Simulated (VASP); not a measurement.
# CaAu2 (Imma) in VASP: single point with r2SCAN

Aim: the single point of CaAu2 with r2SCAN.

Program: VASP 6.6.1. These are calculated values, not measurements. Logs are shortened: lines on timing, memory, paths and dates and some standing lists are left out, and cuts for length are marked.

## Step 1: The cell of the first run

The structure is orthorhombic, space group Imma (No. 74). Conventional cell: a = 4.618 Å, b = 7.210 Å, c = 8.542 Å, α = 90.00°, β = 90.00°, γ = 90.00°. Ca (site symmetry mm2) has 12 Au at 3.26 to 3.62 Å and 4 Ca at 3.68 to 4.23 Å within 4.3 Å. Within 3.7 Å of Au (site symmetry m) lie 4 Au at 2.77 to 3.05 Å and 6 Ca at 3.26 to 3.62 Å.

## Step 2: Single point, r2SCAN

Input file POSCAR:

```
CaAu2
1.0
   -2.3088294100      3.6049953100      4.2711658700
    2.3088294100     -3.6049953100      4.2711658700
    2.3088294100      3.6049953100     -4.2711658700
Ca Au
2 4
Direct
    0.7926228656      0.5426228656      0.2500000000
    0.2073771344      0.4573771344      0.7500000000
    0.1974108564      0.1587249320      0.0386859245
    0.6200390075      0.1587249320      0.4613140755
    0.8025891436      0.8412750680      0.9613140755
    0.3799609925      0.8412750680      0.5386859245
```

Input file INCAR.step1:

```
PREC = Accurate
ENCUT = 520
ISMEAR = -1
SIGMA = 0.1
LREAL = False
LASPH = True
NELM = 60
NBANDS = 41
GGA = PE
ALGO = Normal
EDIFF = 1E-4
LWAVE = True
LCHARG = False
```

Input file INCAR.step2:

```
PREC = Accurate
ENCUT = 520
EDIFF = 1E-7
ISMEAR = -1
SIGMA = 0.1
LREAL = False
LASPH = True
NELM = 60
ALGO = Normal
ISIF = 2
LWAVE = False
LCHARG = False
METAGGA = R2SCAN
LMIXTAU = True
NBANDS = 41
ISTART = 1
```

Input file KPOINTS:

```
regular mesh
0
Gamma
  8 8 8
```

Potentials or basis: VASP PAW PBE potentials, release 64 (Ca_sv, Au).

The run is started by

```console
> cat potpaw_PBE.64/Ca_sv/POTCAR potpaw_PBE.64/Au/POTCAR > POTCAR
> cp INCAR.step1 INCAR
> mpirun -np 1 vasp_std > vasp.out
> cp INCAR.step2 INCAR
> mpirun -np 1 vasp_std > vasp.out
```

OUTCAR:

```text
PREC = Accurate
   ENCUT = 520
   EDIFF = 1E-7
   ISMEAR = -1
   LREAL = False
   LASPH = True
   NELM = 60
   ISIF = 2
   METAGGA = R2SCAN
   ISTART = 1

 ion  position               nearest neighbor table
   1  0.793  0.543  0.250-   5 3.26   6 3.26   6 3.26   5 3.26   3 3.26   3 3.26   4 3.26   4 3.26
                             6 3.29   5 3.29
   2  0.207  0.457  0.750-   3 3.26   4 3.26   4 3.26   3 3.26   5 3.26   5 3.26   6 3.26   6 3.26
                             4 3.29   3 3.29
   3  0.197  0.159  0.039-   5 2.77   6 2.79   6 2.79   4 3.05   2 3.26   2 3.26   1 3.26   1 3.26
                             2 3.29
   4  0.620  0.159  0.461-   6 2.77   5 2.79   5 2.79   3 3.05   2 3.26   2 3.26   1 3.26   1 3.26
                             2 3.29
   5  0.803  0.841  0.961-   3 2.77   4 2.79   4 2.79   6 3.05   1 3.26   1 3.26   2 3.26   2 3.26
                             1 3.29
   6  0.380  0.841  0.539-   4 2.77   3 2.79   3 2.79   5 3.05   1 3.26   1 3.26   2 3.26   2 3.26
                             1 3.29

  LATTYP: Found a body centered orthorhombic cell.
 ALAT       =     4.6176588200
 B/A-ratio  =     1.5613952657
 C/A-ratio  =     1.8499270026

  Lattice vectors:

 A1 = (  -2.3088294100,   3.6049953100,   4.2711658700)
 A2 = (   2.3088294100,  -3.6049953100,   4.2711658700)
 A3 = (   2.3088294100,   3.6049953100,  -4.2711658700)

Analysis of symmetry for initial positions (statically):
=====================================================================
 Subroutine PRICEL returns:
 Original cell was already a primitive cell.

 Routine SETGRP: Setting up the symmetry group for a
 body centered orthorhombic supercell.

 Subroutine GETGRP returns: Found  8 space group operations
 (whereof  4 operations were pure point group operations)
 out of a pool of  8 trial point group operations.

The static configuration has the point symmetry C_2h.
 The point group associated with its full space group is D_2h.

Analysis of symmetry for dynamics (positions and initial velocities):
=====================================================================
 Subroutine PRICEL returns:
 Original cell was already a primitive cell.

 Routine SETGRP: Setting up the symmetry group for a
 body centered orthorhombic supercell.

 Subroutine GETGRP returns: Found  8 space group operations
 (whereof  4 operations were pure point group operations)
 out of a pool of  8 trial point group operations.

The dynamic configuration has the point symmetry C_2h.
 The point group associated with its full space group is D_2h.

[... 109 lines left out ...]
   NSW    =      0    number of steps for IOM
   IBRION =     -1    ionic relax: 0-MD 1-quasi-New 2-CG
   NFREE  =      0    steps in history (QN), initial steepest desc. (CG)
   ISIF   =      2    stress and relaxation
   ISYM   =      2    0-nonsym 1-usesym 2-fastsym
   POTIM  = 0.5000    time-step for ionic-motion
   TEBEG  =    0.0;   TEEND  =   0.0 temperature during run
   PSTRESS=    0.0 pullay stress
   NELECT =      64.0000    total number of electrons
   NUPDOWN=      -1.0000    fix difference up-down
   EMIN   =  10.00;   EMAX   =-10.00  energy-range for DOS
   EFERMI =   0.00;   METHOD = LEGACY
   ISMEAR =    -1;   SIGMA  =   0.10  broadening in eV -4-tet -1-fermi 0-gaus
   EFERMI_NEDOS =   21; number of points for ismear=-14 and -15
   IALGO  =     38    algorithm
   IMIX   =      4    mixing-type and parameters
     AMIX     =   0.40;   BMIX     =  1.00
     AMIX_MAG =   1.60;   BMIX_MAG =  1.00
  volume/ion in A,a.u.               =      23.70       159.94
  Fermi-wavevector in a.u.,A,eV,Ry     =   1.254586  2.370824 21.415386  1.573986
  Thomas-Fermi vector in A             =   2.388384
   LORBIT       =      0    0 simple, 1 ext, 2 COOP (PROOUT), +10 PAW based schemes
   METAGGA = R2SCAN    functional components
   LHFCALC =     F    Hartree Fock is set to
   AEXX    =    0.0000 exact exchange contribution
   IVDW    =     0    specifies the selected vdW correction
   LEPSILON=     F    determine dielectric tensor
   LRPA    =     F    only Hartree local field effects (RPA)
 non-spin polarized calculation
  energy-cutoff  :      520.00
  volume of cell :      142.20
 maximum number of plane-waves:      3849
 NGX is ok and might be reduce to    48
   NGX = 23   NGY = 23   NGZ = 23

 number of electron      64.0000002 magnetization

 Free energy of the ion-electron system (eV)
  ---------------------------------------------------
  ext. energy  EPLUGINS =         0.00000000
  ---------------------------------------------------
  free energy    TOTEN  =      -220.98431539 eV

  energy without entropy =     -220.92769747  energy(sigma->0) =     -220.95600643

 E-fermi :   5.5045     XC(G=0): -11.0091

 val. band max:        5.5011704583   @ k =  -0.1250  -0.3750   0.1250
 cond. band min:       5.5060334040   @ k =  -0.3750   0.3750   0.2500
 fundamental gap:      0.0048629457
 Fermi energy:         5.5045372464

 k-point     1 :       0.0000    0.0000    0.0000
  band No.  band energies     occupation
      1     -37.7561      2.00000
      2     -37.7445      2.00000
      3     -17.9569      2.00000
      4     -17.8795      2.00000
      5     -17.8672      2.00000
      6     -17.8504      2.00000
[... 1045 lines left out ...]
     40       9.6660      0.00000
     41       9.8112      0.00000

 [... further k-points ...]

------------------------ aborting loop because EDIFF is reached ----------------------------------------

  FORCE on cell =-STRESS in cart. coord.  units (eV):
  Direction    XX          YY          ZZ          XY          YZ          ZX
  --------------------------------------------------------------------------------------
  -------------------------------------------------------------------------------------
  Total       -3.8226624     -2.4441691     -4.0636807      0.0000000     -0.0000000      0.0000000
  in kB      -43.0698692    -27.5384092    -45.7854176      0.0000000     -0.0000000      0.0000000
  external PRESSURE =     -38.7978987 kB  Pullay stress =       0.0000000 kB

 VOLUME and BASIS-vectors are now :
 -----------------------------------------------------------------------------
  energy-cutoff  :      520.00
  volume of cell :      142.20
      direct lattice vectors                 reciprocal lattice vectors
    -2.308829410  3.604995310  4.271165870     0.000000000  0.138696436  0.117064056
     2.308829410 -3.604995310  4.271165870     0.216559958  0.000000000  0.117064056
     2.308829410  3.604995310 -4.271165870     0.216559958  0.138696436  0.000000000

 POSITION                                       TOTAL-FORCE (eV/Angst)
 -----------------------------------------------------------------------------------
      0.00000      1.80250      4.63526        -0.000000     -0.000000     -0.005489
      2.30883      1.80250     -0.36410         0.000000      0.000000      0.005489
      0.00000      0.27893      1.35588        -0.000000     -0.001600      0.000815
      0.00000      3.32607      1.35588         0.000000      0.001600      0.000815
      2.30883      3.32607      2.91528         0.000000      0.001600     -0.000815
      2.30883      0.27893      2.91528        -0.000000     -0.001600     -0.000815
 -----------------------------------------------------------------------------------
    total drift:                                0.000000     -0.000000      0.000000

  FREE ENERGIE OF THE ION-ELECTRON SYSTEM (eV)
  ---------------------------------------------------
  free  energy   TOTEN  =      -220.9843153931 eV

  energy  without entropy=     -220.9276974711  energy(sigma->0) =     -220.95600643
```

Run time: 1.8 h. Hardware: 1 thread of Oxide Virtual Turin-like, shared host; peak memory 0.63 GiB.

What came out:

| Quantity | Value |
| --- | --- |
| Free energy | -220.9843 eV |
| Pressure | -3.9 GPa |
| Largest force | 0.005 eV/Å |
| Band gap on the k mesh | zero (bands 32 and 33 overlap by 2.24 eV) |

Forces in eV/Å, atoms in the order of the input:
```
Ca   0.000  0.000 -0.005
Ca   0.000  0.000  0.005
Au   0.000 -0.002  0.001
Au   0.000  0.002  0.001
Au   0.000  0.002 -0.001
Au   0.000 -0.002 -0.001
```

Stress tensor (GPa, compression positive):
```
-4.31  0.00  0.00
 0.00 -2.75  0.00
 0.00  0.00 -4.58
```

Caveat: the cell stands under tension; the PAW data sets were made with another functional, which shifts forces and pressure a little; spin-orbit coupling is left out, which moves the levels of the heavy elements.
